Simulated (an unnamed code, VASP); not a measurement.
# AlH3 in two plane-wave programs, part 2 of 2

Aim: how closely do two programs agree when they are given the same cell, functional and k mesh? The cell is taken from a series of runs on this material, whose earlier steps may have relaxed, scaled, displaced or heated it; both programs get it as it stands.

VASP 6.6.1 and the unnamed code.

So far: Starting point; the unnamed code: dielectric response, PBE.

### 3. VASP: dielectric response, PBE

Level of this step: PBE; plane waves and PAW (Al, H) (VASP).

The same cell, functional and mesh now go to VASP, with its own data sets.

Lines of VASP's logs that name or quote its potential files are left out.

INCAR

```
SYSTEM = AlH3
PREC = Accurate
ENCUT = 400
EDIFF = 1E-08
NELM = 120
ISMEAR = 0
SIGMA = 0.01
LREAL = .FALSE.
ALGO = Normal
GGA = PE
NBANDS = 14
LORBIT = 11
LWAVE = .FALSE.
LCHARG = .FALSE.
ISIF = 2
LEPSILON = .TRUE.
LASPH = .TRUE.
GGA_COMPAT = .FALSE.
EFERMI = MIDGAP
KPAR = 2
```

POSCAR

```
AlH3
1.0
    2.2246500000      1.2844022764      3.9345666667
   -2.2246500000      1.2844022764      3.9345666667
    0.0000000000     -2.5688045527      3.9345666667
Al H
2 6
Direct
    0.0000000000      0.0000000000      0.0000000000
    0.5000000000      0.5000000000      0.5000000000
    0.8780000000      0.6220000000      0.2500000000
    0.2500000000      0.8780000000      0.6220000000
    0.6220000000      0.2500000000      0.8780000000
    0.1220000000      0.3780000000      0.7500000000
    0.7500000000      0.1220000000      0.3780000000
    0.3780000000      0.7500000000      0.1220000000
```

KPOINTS

```
Automatic mesh
0
Gamma
6 6 6
0 0 0
```

Potentials, in the order of the species: Al and H (PBE family, release 64).

The run is started by

```
$ mpirun -np 2 vasp_std
```

Numbers of over 12 decimals in the logs are rounded to 6 here.

The program printed:

```text
[banner, memory and clock lines left out]
running    2 mpi-ranks, on    1 nodes
 distrk:  each k-point on    1 cores,    2 groups
 distr:  one band on    1 cores,    1 groups

 POSCAR found type information on POSCAR AlH
 POSCAR found :  2 types and       8 ions
 LDA part: xc-table for (Slater+PW92), standard interpolation
 POSCAR, INCAR and KPOINTS ok, starting setup
 FFT: planning ... GRIDC
 FFT: planning ... GRID_SOFT
 FFT: planning ... GRID
 WAVECAR not read
 entering main loop
       N       E                     dE             d eps       ncg     rms          rms(c)
DAV:   1    -0.346108253274E+01   -0.34611E+01   -0.37322E+03   904   0.528E+02
DAV:   2    -0.280008172308E+02   -0.24540E+02   -0.23178E+02  1182   0.916E+01
DAV:   3    -0.291185592992E+02   -0.11177E+01   -0.11160E+01  1106   0.194E+01
DAV:   4    -0.291281482200E+02   -0.95889E-02   -0.95885E-02  1078   0.210E+00
DAV:   5    -0.291283900122E+02   -0.24179E-03   -0.24179E-03  1136   0.332E-01    0.808E+00
DAV:   6    -0.281613442187E+02    0.96705E+00   -0.47364E-01  1034   0.355E+00    0.432E+00
DAV:   7    -0.277915173603E+02    0.36983E+00   -0.79009E-01  1028   0.489E+00    0.593E-01
DAV:   8    -0.277989335542E+02   -0.74162E-02   -0.19237E-02   980   0.884E-01    0.241E-01
DAV:   9    -0.277999425277E+02   -0.10090E-02   -0.12850E-03  1148   0.229E-01    0.114E-01
DAV:  10    -0.278000190616E+02   -0.76534E-04   -0.35468E-04   974   0.983E-02    0.122E-02
DAV:  11    -0.278000223496E+02   -0.32880E-05   -0.19220E-05  1160   0.260E-02    0.102E-02
DAV:  12    -0.278000229547E+02   -0.60503E-06   -0.22200E-06  1034   0.847E-03    0.577E-04
DAV:  13    -0.278000231745E+02   -0.21984E-06   -0.16192E-07  1160   0.226E-03    0.110E-03
DAV:  14    -0.278000231603E+02    0.14216E-07   -0.24699E-08   998   0.970E-04    0.265E-04
DAV:  15    -0.278000231567E+02    0.35349E-08   -0.80402E-10   580   0.172E-04
   1 F= -.27800023E+02 E0= -.27800023E+02  d E =0.000000E+00
 Linear response reoptimize wavefunctions to high precision
DAV:   1    -0.278000231570E+02   -0.29604E-09   -0.14084E-10   700   0.786E-05
DAV:   2    -0.278000231570E+02   -0.10175E-10   -0.42099E-11   562   0.411E-05
 Linear response G [H, r] |phi>, progress :
  Direction:   1
       N       E                     dE             d eps       ncg     rms
RMM:   1    -0.492369247269E+02   -0.49237E+02    0.71026E+00  2084   0.371E+01
RMM:   2    -0.436620570103E+02    0.55749E+01   -0.32746E+00  1447   0.103E+01
RMM:   3    -0.436527686669E+02    0.92883E-02   -0.33050E-02  1502   0.109E+00
RMM:   4    -0.436529367837E+02   -0.16812E-03   -0.92576E-04  1585   0.179E-01
RMM:   5    -0.436529463731E+02   -0.95894E-05   -0.38463E-05  1579   0.363E-02
RMM:   6    -0.436529467774E+02   -0.40432E-06   -0.25919E-06  1656   0.759E-03
RMM:   7    -0.436529467605E+02    0.16879E-07   -0.71368E-07  1622   0.172E-03
RMM:   8    -0.436529467513E+02    0.92280E-08   -0.23079E-06  1690   0.404E-04
RMM:   9    -0.436529468109E+02   -0.59611E-07   -0.10719E-05  1353   0.118E-04
RMM:  10    -0.436529467962E+02    0.14750E-07   -0.46073E-06  1049   0.635E-05
RMM:  11    -0.436529467706E+02    0.25597E-07   -0.31216E-06   924   0.571E-05
RMM:  12    -0.436529467711E+02   -0.55453E-09   -0.24054E-06   784   0.568E-05
RMM:  13    -0.436529467711E+02    0.68070E-11   -0.21741E-06   626   0.569E-05
RMM:  14    -0.436529467710E+02    0.16851E-09   -0.23695E-06   533   0.569E-05
 Linear response G [H, r] |phi>, progress :
  Direction:   2
       N       E                     dE             d eps       ncg     rms
RMM:   1    -0.494392400848E+02   -0.49439E+02    0.44461E+01  2112   0.397E+01
RMM:   2    -0.455865661144E+02    0.38527E+01   -0.31639E+00  1459   0.106E+01
RMM:   3    -0.455908657873E+02   -0.42997E-02   -0.37026E-02  1504   0.113E+00
RMM:   4    -0.455910300554E+02   -0.16427E-03   -0.97084E-04  1593   0.188E-01
RMM:   5    -0.455910423501E+02   -0.12295E-04   -0.40241E-05  1591   0.383E-02
RMM:   6    -0.455910430029E+02   -0.65272E-06   -0.21599E-06  1643   0.822E-03
RMM:   7    -0.455910430347E+02   -0.31798E-07   -0.20787E-07  1632   0.190E-03
RMM:   8    -0.455910430355E+02   -0.79786E-09   -0.37454E-07  1681   0.451E-04
RMM:   9    -0.455910430029E+02    0.32573E-07   -0.20803E-06  1375   0.123E-04
RMM:  10    -0.455910429926E+02    0.10262E-07    0.61625E-07  1004   0.573E-05
RMM:  11    -0.455910429919E+02    0.67948E-09   -0.23500E-07   850   0.495E-05
RMM:  12    -0.455910429918E+02    0.12400E-09   -0.24369E-07   735   0.495E-05
RMM:  13    -0.455910429922E+02   -0.37252E-09   -0.20978E-07   623   0.495E-05
RMM:  14    -0.455910429921E+02    0.13360E-09   -0.62615E-07   562   0.493E-05
 Linear response G [H, r] |phi>, progress :
  Direction:   3
       N       E                     dE             d eps       ncg     rms
RMM:   1    -0.430694630685E+02   -0.43069E+02    0.74194E+01  2012   0.373E+01
RMM:   2    -0.445927518486E+02   -0.15233E+01   -0.25171E+00  1455   0.966E+00
RMM:   3    -0.446163662574E+02   -0.23614E-01   -0.27471E-02  1490   0.104E+00
RMM:   4    -0.446166611166E+02   -0.29486E-03   -0.80913E-04  1587   0.170E-01
RMM:   5    -0.446166717031E+02   -0.10587E-04   -0.33475E-05  1574   0.349E-02
RMM:   6    -0.446166722187E+02   -0.51557E-06   -0.19218E-06  1654   0.736E-03
[...]
RMM:  14    -0.446166723845E+02    0.36863E-09   -0.18416E-06   531   0.482E-05
 Linear response to external field (no local field effect), progress :
  Direction:   1
       N       E                     dE             d eps       ncg     rms          rms(c)
RMM:   1    -0.617961962251E+00   -0.61796E+00   -0.13161E+00  1985   0.288E+00
RMM:   2    -0.624686747422E+00   -0.67248E-02   -0.43184E-03  1447   0.425E-01
RMM:   3    -0.624736873061E+00   -0.50126E-04   -0.75775E-05  1459   0.534E-02
RMM:   4    -0.624738074615E+00   -0.12016E-05   -0.26722E-06  1498   0.103E-02
RMM:   5    -0.624738120876E+00   -0.46261E-07   -0.12918E-07  1501   0.218E-03
RMM:   6    -0.624738123549E+00   -0.26731E-08   -0.68043E-09  1497   0.504E-04
 change of polarisation eV/A/(eV/A) component  1 :     1.249    -0.372    -0.003
 dielectric tensor                  component  1 :     4.352    -0.999    -0.008
 Linear response to external field (no local field effect), progress :
  Direction:   2
       N       E                     dE             d eps       ncg     rms          rms(c)
RMM:   1    -0.695855297348E+00   -0.69586E+00   -0.14987E+00  1976   0.297E+00
RMM:   2    -0.703439397724E+00   -0.75841E-02   -0.45512E-03  1460   0.432E-01
RMM:   3    -0.703491700506E+00   -0.52303E-04   -0.83535E-05  1465   0.550E-02
RMM:   4    -0.703493074669E+00   -0.13742E-05   -0.30348E-06  1498   0.108E-02
RMM:   5    -0.703493125592E+00   -0.50923E-07   -0.13732E-07  1517   0.226E-03
RMM:   6    -0.703493128533E+00   -0.29416E-08   -0.71823E-09  1505   0.521E-04
 change of polarisation eV/A/(eV/A) component  2 :    -0.372     1.407    -0.337
 dielectric tensor                  component  2 :    -0.999     4.774    -0.904
 Linear response to external field (no local field effect), progress :
  Direction:   3
       N       E                     dE             d eps       ncg     rms          rms(c)
RMM:   1    -0.684239788078E+00   -0.68424E+00   -0.15282E+00  1922   0.289E+00
RMM:   2    -0.692301052132E+00   -0.80613E-02   -0.44849E-03  1446   0.423E-01
RMM:   3    -0.692351917359E+00   -0.50865E-04   -0.81955E-05  1441   0.525E-02
RMM:   4    -0.692353325544E+00   -0.14082E-05   -0.27878E-06  1479   0.101E-02
RMM:   5    -0.692353371157E+00   -0.45613E-07   -0.12552E-07  1487   0.207E-03
RMM:   6    -0.692353373949E+00   -0.27918E-08   -0.61611E-09  1487   0.469E-04
 change of polarisation eV/A/(eV/A) component  3 :    -0.003    -0.337     1.385
 dielectric tensor                  component  3 :    -0.008    -0.904     4.715
 Linear response to external field, progress :
  Direction:   1
       N       E                     dE             d eps       ncg     rms          rms(c)
RMM:   1    -0.656924755652E+00   -0.65692E+00   -0.14076E+00  4249   0.294E+00
RMM:   2    -0.664062821010E+00   -0.71381E-02   -0.44611E-03  3099   0.432E-01    0.122E+00
RMM:   3    -0.655823031429E+00    0.82398E-02   -0.87775E-03  3114   0.481E-01    0.699E-01
RMM:   4    -0.705592236424E+00   -0.49769E-01   -0.13367E-02  3147   0.632E-01    0.104E-01
RMM:   5    -0.716002054398E+00   -0.10410E-01   -0.45747E-04  3170   0.130E-01    0.132E-02
RMM:   6    -0.716468956804E+00   -0.46690E-03   -0.23046E-06  3257   0.145E-02    0.789E-03
RMM:   7    -0.716961423752E+00   -0.49247E-03   -0.78102E-08  3168   0.134E-02    0.583E-04
RMM:   8    -0.716959975153E+00    0.14486E-05   -0.88135E-08  3415   0.131E-03    0.342E-04
RMM:   9    -0.716960994097E+00   -0.10189E-05   -0.23535E-07  3247   0.758E-04    0.316E-05
RMM:  10    -0.716959795876E+00    0.11982E-05   -0.46005E-07  3116   0.804E-05    0.249E-05
RMM:  11    -0.716959466219E+00    0.32966E-06   -0.27318E-08  2185   0.420E-05    0.259E-06
 change of polarisation eV/A/(eV/A) component  1 :     1.273    -0.172    -0.174
 dielectric tensor                  component  1 :     4.415    -0.461    -0.465
 Linear response to external field, progress :
  Direction:   2
       N       E                     dE             d eps       ncg     rms          rms(c)
RMM:   1    -0.657027644499E+00   -0.65703E+00   -0.14086E+00  4232   0.291E+00
RMM:   2    -0.664062155852E+00   -0.70345E-02   -0.45069E-03  3102   0.431E-01    0.122E+00
RMM:   3    -0.655818468616E+00    0.82437E-02   -0.87512E-03  3112   0.482E-01    0.699E-01
RMM:   4    -0.705594172485E+00   -0.49776E-01   -0.13357E-02  3141   0.632E-01    0.104E-01
RMM:   5    -0.715981554236E+00   -0.10387E-01   -0.45408E-04  3170   0.130E-01    0.132E-02
RMM:   6    -0.716474713146E+00   -0.49316E-03   -0.91429E-07  3266   0.145E-02    0.789E-03
RMM:   7    -0.716958936924E+00   -0.48422E-03    0.43725E-07  3178   0.133E-02    0.578E-04
RMM:   8    -0.716960028213E+00   -0.10913E-05    0.34781E-08  3390   0.131E-03    0.343E-04
RMM:   9    -0.716961459624E+00   -0.14314E-05   -0.20582E-08  3256   0.758E-04    0.324E-05
RMM:  10    -0.716959742942E+00    0.17167E-05    0.58251E-08  3077   0.809E-05    0.257E-05
RMM:  11    -0.716959417773E+00    0.32517E-06    0.33998E-09  2202   0.431E-05    0.295E-06
 change of polarisation eV/A/(eV/A) component  2 :    -0.172     1.273     0.000
 dielectric tensor                  component  2 :    -0.461     4.415     0.000
 Linear response to external field, progress :
  Direction:   3
       N       E                     dE             d eps       ncg     rms          rms(c)
RMM:   1    -0.684239788078E+00   -0.68424E+00   -0.15282E+00  1922   0.289E+00
RMM:   2    -0.692301052370E+00   -0.80613E-02   -0.44849E-03  1446   0.423E-01    0.120E+00
RMM:   3    -0.690866617892E+00    0.14344E-02   -0.46412E-03  1444   0.413E-01    0.709E-01
RMM:   4    -0.748217548237E+00   -0.57351E-01   -0.89847E-03  1451   0.599E-01    0.606E-02
RMM:   5    -0.754360150133E+00   -0.61426E-02   -0.28504E-04  1476   0.104E-01    0.120E-02
RMM:   6    -0.754788060231E+00   -0.42791E-03   -0.30143E-06  1503   0.111E-02    0.739E-03
RMM:   7    -0.755233756680E+00   -0.44570E-03   -0.34759E-06  1472   0.120E-02    0.573E-04
RMM:   8    -0.755241771517E+00   -0.80148E-05   -0.26893E-08  1545   0.990E-04    0.289E-04
RMM:   9    -0.755234622466E+00    0.71491E-05   -0.25968E-08  1498   0.958E-04    0.348E-05
RMM:  10    -0.755231785737E+00    0.28367E-05   -0.90999E-10  1346   0.121E-04    0.119E-05
RMM:  11    -0.755231900791E+00   -0.11505E-06   -0.35927E-11  1056   0.464E-05    0.331E-06
 change of polarisation eV/A/(eV/A) component  3 :    -0.002    -0.330     1.346
 dielectric tensor                  component  3 :    -0.005    -0.886     4.610
 Born effective charges drift removed
```

OUTCAR, selected parts (step 3):

```text
ion  position               nearest neighbor table
   1  0.000  0.000  0.000-   5 1.72   8 1.72   7 1.72   4 1.72   3 1.72   6 1.72   2 3.24   2 3.24
                             2 3.24   2 3.24   2 3.24   2 3.24
   2  0.500  0.500  0.500-   4 1.72   7 1.72   5 1.72   8 1.72   3 1.72   6 1.72   1 3.24   1 3.24
                             1 3.24   1 3.24   1 3.24   1 3.24
   3  0.878  0.622  0.250-   1 1.72   2 1.72
   4  0.250  0.878  0.622-   2 1.72   1 1.72
   5  0.622  0.250  0.878-   1 1.72   2 1.72
   6  0.122  0.378  0.750-   1 1.72   2 1.72
   7  0.750  0.122  0.378-   2 1.72   1 1.72
   8  0.378  0.750  0.122-   1 1.72   2 1.72

  LATTYP: Found a trigonal (rhomboedric) cell.
 ALAT       =     4.6988904738
 COS(alpha) =     0.5517061931

 Subroutine GETGRP returns: Found 12 space group operations
 (whereof  6 operations were pure point group operations)

The static configuration has the point symmetry S_6 .
 The point group associated with its full space group is D_3d.

 Found     32 irreducible k-points:

   k-points           NKPTS =     32   k-points in BZ     NKDIM =     32   number of bands    NBANDS=     14

   dimension x,y,z NGX =    32 NGY =   32 NGZ =   32
   dimension x,y,z NGXF=    64 NGYF=   64 NGZF=   64

   ENCUT  =  400.0 eV  29.40 Ry    5.42 a.u.   7.66  7.66  7.66*2*pi/ulx,y,z

   NELECT =      12.0000    total number of electrons

 k-points in reciprocal lattice and weights: Automatic mesh
   0.00000000  0.00000000  0.00000000       0.005
   0.16666667  0.00000000  0.00000000       0.028
   0.33333333  0.00000000  0.00000000       0.028
   0.50000000 -0.00000000 -0.00000000       0.014
   0.16666667  0.16666667  0.00000000       0.028
   0.33333333  0.16666667  0.00000000       0.056
   0.50000000  0.16666667 -0.00000000       0.056
  -0.33333333  0.16666667 -0.00000000       0.056
  -0.16666667  0.16666667  0.00000000       0.028
[...]
-0.33333333  0.50000000  0.33333333       0.028
   0.50000000  0.50000000  0.50000000       0.005

 average (electrostatic) potential at core
       1 -77.6473       2 -77.6473       3 -33.5625       4 -33.5625       5 -33.5625
       6 -33.5625       7 -33.5625       8 -33.5625

  Total        0.2007512      0.2007512      0.0979451      0.0000000      0.0000000      0.0000000
  in kB        4.7682371      4.7682371      2.3263884      0.0000000      0.0000000      0.0000000
  external PRESSURE =       3.9542875 kB  Pullay stress =       0.0000000 kB

  energy-cutoff  :      400.00
  volume of cell :       67.45
      direct lattice vectors                 reciprocal lattice vectors
     2.224650000  1.284402276  3.934566667     0.224754456  0.129762046  0.084719198
    -2.224650000  1.284402276  3.934566667    -0.224754456  0.129762046  0.084719198
     0.000000000 -2.568804553  3.934566667     0.000000000 -0.259524091  0.084719198

 POSITION                                       TOTAL-FORCE (eV/Angst)
 -----------------------------------------------------------------------------------
      0.00000      0.00000      0.00000        -0.000000     -0.000000      0.000000
      0.00000      0.00000      5.90185        -0.000000     -0.000000      0.000000
      0.56951      1.28440      6.88549         0.037875     -0.000000     -0.000000
     -1.39708     -0.14899      6.88549        -0.018937      0.032801      0.000000
      0.82757     -1.13541      6.88549        -0.018937     -0.032801      0.000000
     -0.56951     -1.28440      4.91821        -0.037875     -0.000000      0.000000
      1.39708      0.14899      4.91821         0.018937     -0.032801      0.000000
     -0.82757      1.13541      4.91821         0.018937      0.032801      0.000000
 -----------------------------------------------------------------------------------
    total drift:                               -0.000000     -0.000000      0.000000

 MACROSCOPIC STATIC DIELECTRIC TENSOR (including local field effects in DFT)
 ------------------------------------------------------
           4.415410     0.000000     0.000000
           0.000000     4.415410     0.000000
           0.000000     0.000000     4.609978
 ------------------------------------------------------

 PIEZOELECTRIC TENSOR (including local field effects)  for field in x, y, z        (C/m^2)
          XX          YY          ZZ          XY          YZ          ZX
  --------------------------------------------------------------------------------
  x     0.00000     0.00000     0.00000     0.00000     0.00000     0.00000
  y     0.00000     0.00000     0.00000     0.00000     0.00000     0.00000
  z     0.00000     0.00000     0.00000     0.00000     0.00000     0.00000

 BORN EFFECTIVE CHARGES (including local field effects) (in |e|, cummulative output)
 ---------------------------------------------------------------------------------
 ion    1
    1     2.63053     0.48787     0.00000
    2    -0.48787     2.63053     0.00000
    3    -0.00000     0.00000     2.82028
 ion    2
    1     2.63053    -0.48787    -0.00000
    2     0.48787     2.63053     0.00000
    3     0.00000     0.00000     2.82028
 ion    3
    1    -0.63739     0.00000     0.00000
    2     0.00000    -1.11630    -0.40291
    3     0.00000    -0.39667    -0.94009
 ion    4
    1    -0.99657    -0.20737     0.34893
    2    -0.20737    -0.75711     0.20146
    3     0.34353     0.19834    -0.94009
 ion    5
    1    -0.99657     0.20737    -0.34893
    2     0.20737    -0.75711     0.20146
    3    -0.34353     0.19834    -0.94009
 ion    6
    1    -0.63739     0.00000     0.00000
    2     0.00000    -1.11630    -0.40291
    3     0.00000    -0.39667    -0.94009
 ion    7
    1    -0.99657    -0.20737     0.34893
    2    -0.20737    -0.75711     0.20146
    3     0.34353     0.19834    -0.94009
 ion    8
    1    -0.99657     0.20737    -0.34893
    2     0.20737    -0.75711     0.20146
    3    -0.34353     0.19834    -0.94009
```

### 4. Side by side

Known differences besides the potentials themselves: fixed occupations in the unnamed code, narrow Gaussian smearing in VASP; VASP's response is taken on the typed mesh, the unnamed code refines its own for the field response alone; the cutoff is 420 eV in the unnamed code and 400 eV in VASP. Total energies have different zeros and are not compared.

The two programs side by side:

```
                                     quantity  unnamed  VASP  difference
                                        ε∞ xx    4.41   4.42     -0.18 %
                                        ε∞ yy    4.41   4.42     -0.18 %
                                        ε∞ zz    4.60   4.61     -0.16 %
Born charge of Al1 (mean of the diagonal) (e)    2.70   2.69        0.00
 Born charge of H3 (mean of the diagonal) (e)   -0.90  -0.90        0.00
```

### 5. What came out

```
difference in ε∞ xx (dielectric response, PBE) : -0.18 %
```

What this shows: The difference in ε∞ xx is -0.18 % (dielectric response, PBE), within the 5 % picked in this series as the mark of a large difference. Such differences can come from data sets, numerical settings and the points named under the comparisons, not from the functional's error against experiment.

[Lines on the potential files, build, host, timing and source positions are cut from VASP's logs without a mark.]

[Logs are printed without paths, hosts, clocks, repeated set-up lines and the standing remarks that a program may print on its own settings, such as how far it seeks lower states.]

[Hosts, paths, dates, database ids (printed as entryN), source tags and the programs' standing remarks are cut or masked in the printed files.]

[VASP runs that did not converge can be left out without a line of their own.]
